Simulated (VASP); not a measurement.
# PdAu3 (I4/mmm) in VASP: notebook

PdAu3 is run at these levels: PBEsol; tasks: single point.

Program: VASP 6.6.1. These are calculated values, not measurements. Logs are shortened: lines on timing, memory, paths and dates and some standing lists are left out, and cuts for length are marked.

## 1. The cell of the first run

The structure is tetragonal, space group I4/mmm (No. 139). The conventional cell has a = 4.078 Å, b = 4.078 Å, c = 7.952 Å, α = 90.00°, β = 90.00°, γ = 90.00°. Au (site symmetry 4/mmm) has 8 Au at 2.85 Å and 4 Pd at 2.88 Å within 3.8 Å. Within 3.8 Å of Au (site symmetry -4m2) lie 8 Au at 2.85 to 2.88 Å and 4 Pd at 2.85 Å. Pd (site symmetry 4/mmm) has 12 Au at 2.85 to 2.88 Å within 3.8 Å.

## 2. Single point, PBEsol (16.53 Å³/atom)

The input, INCAR:

```
PREC = Accurate ; ENCUT = 520
EDIFF = 1E-6 ; ISMEAR = -1
SIGMA = 0.05 ; LREAL = F
LASPH = T ; NELM = 60
ALGO = Fast ; ISIF = 2
LWAVE = F ; LCHARG = F
GGA = PS ; NBANDS = 30
```

The input, KPOINTS:

```
Automatic mesh
0
Gamma
  9 9 9
```

The input, POSCAR:

```
PdAu3
1.0
   -2.0388213025      2.0388213025      3.9757855691
    2.0388213025     -2.0388213025      3.9757855691
    2.0388213025      2.0388213025     -3.9757855691
Au Pd
3 1
Direct
    0.5000000000      0.5000000000      0.0000000000
    0.2500000000      0.7500000000      0.5000000000
    0.7500000000      0.2500000000      0.5000000000
    0.0000000000      0.0000000000      0.0000000000
```

Potentials or basis: VASP PAW PBE potentials, release 64 (Au, Pd).

Started as:

```bash
cat potpaw_PBE.64/Au/POTCAR potpaw_PBE.64/Pd/POTCAR > POTCAR
mpirun -np 1 vasp_std > vasp.out
```

OUTCAR:

```text
PREC = Accurate
   ENCUT = 520
   EDIFF = 1E-6
   ISMEAR = -1
   LREAL = F
   LASPH = T
   NELM = 60
   ISIF = 2
   GGA = PS

 ion  position               nearest neighbor table
   1  0.500  0.500  0.000-   2 2.85   3 2.85   2 2.85   3 2.85   2 2.85   3 2.85   2 2.85   3 2.85
                             4 2.88   4 2.88   4 2.88   4 2.88
   2  0.250  0.750  0.500-   4 2.85   1 2.85   1 2.85   4 2.85   1 2.85   4 2.85   4 2.85   1 2.85
                             3 2.88   3 2.88   3 2.88   3 2.88
   3  0.750  0.250  0.500-   1 2.85   4 2.85   1 2.85   4 2.85   1 2.85   4 2.85   1 2.85   4 2.85
                             2 2.88   2 2.88   2 2.88   2 2.88
   4  0.000  0.000  0.000-   3 2.85   2 2.85   2 2.85   3 2.85   2 2.85   3 2.85   3 2.85   2 2.85
                             1 2.88   1 2.88   1 2.88   1 2.88

  LATTYP: Found a body centered tetragonal cell.
 ALAT       =     4.0776426050
 C/A-ratio  =     1.9500412146

  Lattice vectors:

 A1 = (  -2.0388213025,   2.0388213025,   3.9757855691)
 A2 = (   2.0388213025,  -2.0388213025,   3.9757855691)
 A3 = (   2.0388213025,   2.0388213025,  -3.9757855691)

Analysis of symmetry for initial positions (statically):
=====================================================================
 Subroutine PRICEL returns:
 Original cell was already a primitive cell.

 Routine SETGRP: Setting up the symmetry group for a
 body centered tetragonal supercell.

 Subroutine GETGRP returns: Found 16 space group operations
 (whereof 16 operations were pure point group operations)
 out of a pool of 16 trial point group operations.

The static configuration has the point symmetry D_4h.

Analysis of symmetry for dynamics (positions and initial velocities):
=====================================================================
 Subroutine PRICEL returns:
 Original cell was already a primitive cell.

 Routine SETGRP: Setting up the symmetry group for a
 body centered tetragonal supercell.

 Subroutine GETGRP returns: Found 16 space group operations
 (whereof 16 operations were pure point group operations)
 out of a pool of 16 trial point group operations.

The dynamic configuration has the point symmetry D_4h.

 Subroutine INISYM returns: Found 16 space group operations
 (whereof 16 operations are pure point group operations),
 and found     1 'primitive' translations

----------------------------------------------------------------------------------------

                                     Primitive cell

[... 95 lines left out ...]
   LREAL  =      F    real-space projection
   EDIFFG = 0.1E-04   stopping-criterion for IOM
   NSW    =      0    number of steps for IOM
   IBRION =     -1    ionic relax: 0-MD 1-quasi-New 2-CG
   NFREE  =      0    steps in history (QN), initial steepest desc. (CG)
   ISIF   =      2    stress and relaxation
   ISYM   =      2    0-nonsym 1-usesym 2-fastsym
   POTIM  = 0.5000    time-step for ionic-motion
   TEBEG  =    0.0;   TEEND  =   0.0 temperature during run
   PSTRESS=    0.0 pullay stress
   NELECT =      43.0000    total number of electrons
   NUPDOWN=      -1.0000    fix difference up-down
   EMIN   =  10.00;   EMAX   =-10.00  energy-range for DOS
   EFERMI =   0.00;   METHOD = LEGACY
   ISMEAR =    -1;   SIGMA  =   0.05  broadening in eV -4-tet -1-fermi 0-gaus
   EFERMI_NEDOS =   21; number of points for ismear=-14 and -15
   IALGO  =     68    algorithm
   IMIX   =      4    mixing-type and parameters
     AMIX     =   0.40;   BMIX     =  1.00
     AMIX_MAG =   1.60;   BMIX_MAG =  1.00
  volume/ion in A,a.u.               =      16.53       111.53
  Fermi-wavevector in a.u.,A,eV,Ry     =   1.418460  2.680502 27.375330  2.012030
  Thomas-Fermi vector in A             =   2.539584
   LORBIT       =      0    0 simple, 1 ext, 2 COOP (PROOUT), +10 PAW based schemes
   GGA     = PS    functional components
   LHFCALC =     F    Hartree Fock is set to
   AEXX    =    0.0000 exact exchange contribution
   IVDW    =     0    specifies the selected vdW correction
   LEPSILON=     F    determine dielectric tensor
   LRPA    =     F    only Hartree local field effects (RPA)
 non-spin polarized calculation
 RMM-DIIS sequential band-by-band and
  energy-cutoff  :      520.00
  volume of cell :       66.11
 maximum number of plane-waves:      1810
 NGX is ok and might be reduce to    40
   NGX = 19   NGY = 19   NGZ = 19

 number of electron      42.9999998 magnetization

 Free energy of the ion-electron system (eV)
  ---------------------------------------------------
  ext. energy  EPLUGINS =         0.00000000
  ---------------------------------------------------
  free energy    TOTEN  =       -18.05604744 eV

  energy without entropy =      -18.04471314  energy(sigma->0) =      -18.05038029

 E-fermi :   9.0830     XC(G=0): -12.9676

 val. band max:        9.0713501158   @ k =  -0.4444   0.4444   0.3333
 cond. band min:       9.1114948431   @ k =  -0.2222  -0.4444   0.2222
 fundamental gap:      0.0401447273
 Fermi energy:         9.0830071706

 k-point     1 :       0.0000    0.0000    0.0000
  band No.  band energies     occupation
      1      -0.1083      2.00000
      2       2.5939      2.00000
      3       2.8441      2.00000
      4       3.3841      2.00000
      5       4.0374      2.00000
      6       4.2158      2.00000
[... 781 lines left out ...]
     29      20.7474      0.00000
     30      21.1790      0.00000

 [... further k-points ...]

------------------------ aborting loop because EDIFF is reached ----------------------------------------

  FORCE on cell =-STRESS in cart. coord.  units (eV):
  Direction    XX          YY          ZZ          XY          YZ          ZX
  --------------------------------------------------------------------------------------
  -------------------------------------------------------------------------------------
  Total       -0.9716859     -0.9716859     -0.9384754      0.0000000      0.0000000      0.0000000
  in kB      -23.5502340    -23.5502340    -22.7453286      0.0000000      0.0000000      0.0000000
  external PRESSURE =     -23.2819322 kB  Pullay stress =       0.0000000 kB

 VOLUME and BASIS-vectors are now :
 -----------------------------------------------------------------------------
  energy-cutoff  :      520.00
  volume of cell :       66.11
      direct lattice vectors                 reciprocal lattice vectors
    -2.038821303  2.038821303  3.975785569     0.000000000  0.245239737  0.125761310
     2.038821303 -2.038821303  3.975785569     0.245239737  0.000000000  0.125761310
     2.038821303  2.038821303 -3.975785569     0.245239737  0.245239737  0.000000000

 POSITION                                       TOTAL-FORCE (eV/Angst)
 -----------------------------------------------------------------------------------
      0.00000      0.00000      3.97579        -0.000000      0.000000     -0.000000
      2.03882      0.00000      1.98789         0.000000     -0.000000     -0.000000
      0.00000      2.03882      1.98789         0.000000      0.000000      0.000000
      0.00000      0.00000      0.00000        -0.000000      0.000000     -0.000000
 -----------------------------------------------------------------------------------
    total drift:                               -0.000000     -0.000000      0.000000

  FREE ENERGIE OF THE ION-ELECTRON SYSTEM (eV)
  ---------------------------------------------------
  free  energy   TOTEN  =       -18.0560474415 eV

  energy  without entropy=      -18.0447131392  energy(sigma->0) =      -18.05038029
```

Wall time 2.4 min (1 thread of AMD EPYC 9R45 (Zen 5), shared host); peak memory 0.29 GiB.

What came out:

* Free energy: -18.0560 eV
* Pressure: -2.3 GPa
* Band gap on the k mesh: zero (an odd number of electrons rules out a gap without spin polarisation)

Stress tensor (GPa, compression positive):
```
-2.36  0.00  0.00
 0.00 -2.36  0.00
 0.00  0.00 -2.27
```

Levels at points of the mesh, in eV from the Fermi level:
```tsv
k point	band 17	band 18	band 19	band 20	band 21	band 22	band 23	band 24	band 25	band 26
(0.00, 0.00, 0.00)	-1.35	-1.00	-0.71	-0.71	-0.42	1.98	5.14	5.98	6.82	6.82
```

Caveat: the PAW data sets were made with another functional, which shifts forces and pressure a little; spin-orbit coupling is left out, which moves the levels of the heavy elements.

## 3. Single point, PBEsol

This run uses another cell than the first one, of 16.86 Å³/atom.

The input, INCAR:

```
PREC = Accurate
ENCUT = 520
EDIFF = 1E-6
ISMEAR = -1
SIGMA = 0.05
LREAL = False
LASPH = True
NELM = 80
ALGO = Fast
ISIF = 2
LWAVE = False
LCHARG = True
GGA = PS
LELF = True
LVHAR = True
NBANDS = 30
```

The input, KPOINTS:

```
regular mesh
0
Gamma
  9 9 9
```

The input, POSCAR:

```
PdAu3
1.0
   -2.0525975400      2.0525975400      4.0026498000
    2.0525975400     -2.0525975400      4.0026498000
    2.0525975400      2.0525975400     -4.0026498000
Au Pd
3 1
Direct
    0.5000000000      0.5000000000      0.0000000000
    0.2500000000      0.7500000000      0.5000000000
    0.7500000000      0.2500000000      0.5000000000
    0.0000000000      0.0000000000      0.0000000000
```

Potentials or basis: VASP PAW PBE potentials, release 64 (Au, Pd).

Started as:

```bash
cat potpaw_PBE.64/Au/POTCAR potpaw_PBE.64/Pd/POTCAR > POTCAR
mpirun -np 1 vasp_std > vasp.out
```

OUTCAR:

```text
PREC = Accurate
   ENCUT = 520
   EDIFF = 1E-6
   ISMEAR = -1
   LREAL = False
   LASPH = True
   NELM = 80
   ISIF = 2
   GGA = PS

 ion  position               nearest neighbor table
   1  0.500  0.500  0.000-   2 2.87   3 2.87   2 2.87   3 2.87   2 2.87   3 2.87   2 2.87   3 2.87
                             4 2.90   4 2.90   4 2.90   4 2.90
   2  0.250  0.750  0.500-   4 2.87   1 2.87   1 2.87   4 2.87   1 2.87   4 2.87   4 2.87   1 2.87
                             3 2.90   3 2.90   3 2.90   3 2.90
   3  0.750  0.250  0.500-   1 2.87   4 2.87   1 2.87   4 2.87   1 2.87   4 2.87   1 2.87   4 2.87
                             2 2.90   2 2.90   2 2.90   2 2.90
   4  0.000  0.000  0.000-   3 2.87   2 2.87   2 2.87   3 2.87   2 2.87   3 2.87   3 2.87   2 2.87
                             1 2.90   1 2.90   1 2.90   1 2.90

  LATTYP: Found a body centered tetragonal cell.
 ALAT       =     4.1051950800
 C/A-ratio  =     1.9500412146

  Lattice vectors:

 A1 = (  -2.0525975400,   2.0525975400,   4.0026498000)
 A2 = (   2.0525975400,  -2.0525975400,   4.0026498000)
 A3 = (   2.0525975400,   2.0525975400,  -4.0026498000)

Analysis of symmetry for initial positions (statically):
[... 180 lines left out ...]
 val. band max:        8.7384421243   @ k =  -0.4444  -0.4444   0.1111
 cond. band min:       8.7545963230   @ k =  -0.4444   0.4444   0.3333
 fundamental gap:      0.0161541987
 Fermi energy:         8.7524675313

 k-point     1 :       0.0000    0.0000    0.0000
  band No.  band energies     occupation
      1      -0.2395      2.00000
      2       2.4426      2.00000
      3       2.6837      2.00000
      4       3.2084      2.00000
      5       3.8481      2.00000
      6       4.0094      2.00000
[... 781 lines left out ...]
     29      20.2571      0.00000
     30      20.6849      0.00000

 [... further k-points ...]

------------------------ aborting loop because EDIFF is reached ----------------------------------------

  FORCE on cell =-STRESS in cart. coord.  units (eV):
  Direction    XX          YY          ZZ          XY          YZ          ZX
  --------------------------------------------------------------------------------------
  -------------------------------------------------------------------------------------
  Total       -2.3437123     -2.3437123     -2.3290351      0.0000000      0.0000000      0.0000000
  in kB      -55.6672390    -55.6672390    -55.3186301      0.0000000      0.0000000      0.0000000
  external PRESSURE =     -55.5510361 kB  Pullay stress =       0.0000000 kB

 VOLUME and BASIS-vectors are now :
 -----------------------------------------------------------------------------
  energy-cutoff  :      520.00
  volume of cell :       67.46
      direct lattice vectors                 reciprocal lattice vectors
    -2.052597540  2.052597540  4.002649800     0.000000000  0.243593783  0.124917249
     2.052597540 -2.052597540  4.002649800     0.243593783  0.000000000  0.124917249
     2.052597540  2.052597540 -4.002649800     0.243593783  0.243593783  0.000000000

 POSITION                                       TOTAL-FORCE (eV/Angst)
 -----------------------------------------------------------------------------------
      0.00000      0.00000      4.00265         0.000000      0.000000     -0.000000
      2.05260      0.00000      2.00132         0.000000     -0.000000      0.000000
      0.00000      2.05260      2.00132        -0.000000      0.000000      0.000000
      0.00000      0.00000      0.00000         0.000000      0.000000     -0.000000
 -----------------------------------------------------------------------------------
    total drift:                               -0.000000     -0.000000      0.000000

  FREE ENERGIE OF THE ION-ELECTRON SYSTEM (eV)
  ---------------------------------------------------
  free  energy   TOTEN  =       -18.0234920547 eV

  energy  without entropy=      -18.0120016712  energy(sigma->0) =      -18.01774686
```

OSZICAR:

```text
N       E                     dE             d eps       ncg     rms          rms(c)
DAV:   1     0.276265496866E+03    0.27627E+03   -0.21508E+04  4500   0.137E+03
DAV:   2    -0.125901184965E+02   -0.28886E+03   -0.27471E+03  4924   0.316E+02
DAV:   3    -0.196361889150E+02   -0.70461E+01   -0.69719E+01  5152   0.505E+01
DAV:   4    -0.196883121312E+02   -0.52123E-01   -0.52114E-01  4922   0.452E+00
DAV:   5    -0.196891060856E+02   -0.79395E-03   -0.79394E-03  5244   0.582E-01    0.169E+01
RMM:   6    -0.183265969184E+02    0.13625E+01   -0.42015E+00  4500   0.117E+01    0.126E+01
RMM:   7    -0.181796978050E+02    0.14690E+00   -0.11152E+00  4507   0.595E+00    0.692E+00
RMM:   8    -0.180297244592E+02    0.14997E+00   -0.22007E-01  4595   0.267E+00    0.337E+00
RMM:   9    -0.180251892155E+02    0.45352E-02   -0.13824E-02  4816   0.618E-01    0.389E-01
RMM:  10    -0.180235120569E+02    0.16772E-02   -0.33152E-03  4769   0.317E-01    0.852E-02
RMM:  11    -0.180234897693E+02    0.22288E-04   -0.26566E-04  4940   0.968E-02    0.350E-02
RMM:  12    -0.180234912931E+02   -0.15238E-05   -0.50267E-05  4936   0.378E-02    0.112E-02
RMM:  13    -0.180234918571E+02   -0.56401E-06   -0.11064E-05  4612   0.169E-02    0.618E-03
RMM:  14    -0.180234920547E+02   -0.19757E-06   -0.28284E-06  3458   0.885E-03
   1 F= -.18023492E+02 E0= -.18017747E+02  d E =-.114904E-01
```

stdout:

```text
POSCAR found type information on POSCAR AuPd
 POSCAR found :  2 types and       4 ions
 scaLAPACK will be used
 -----------------------------------------------------------------------------
|                                                                             |
|                                                                             |
|     You enforced a specific xc type in the INCAR file but a different       |
|     I HOPE YOU KNOW WHAT YOU ARE DOING!                                     |
|                                                                             |
 -----------------------------------------------------------------------------

 LDA part: xc-table for (Slater+PW92), standard interpolation
 POSCAR, INCAR and KPOINTS ok, starting setup
 FFT: planning ... GRIDC
 FFT: planning ... GRID_SOFT
 FFT: planning ... GRID
 WAVECAR not read
 entering main loop
```

Wall time 2.5 min (1 thread of AMD EPYC 9R45 (Zen 5), shared host); peak memory 0.29 GiB.

Results:

* Free energy: -18.0235 eV
* Pressure: -5.6 GPa
* Band gap on the k mesh: zero (an odd number of electrons rules out a gap without spin polarisation)

Levels at points of the mesh, in eV from the Fermi level:
```tsv
k point	band 19	band 20	band 21	band 22	band 23	band 24
(0.00, 0.00, 0.00)	-0.71	-0.71	-0.42	2.02	5.02	5.84
```

Caveat: the cell stands under tension; the PAW data sets were made with another functional, which shifts forces and pressure a little; spin-orbit coupling is left out, which moves the levels of the heavy elements.
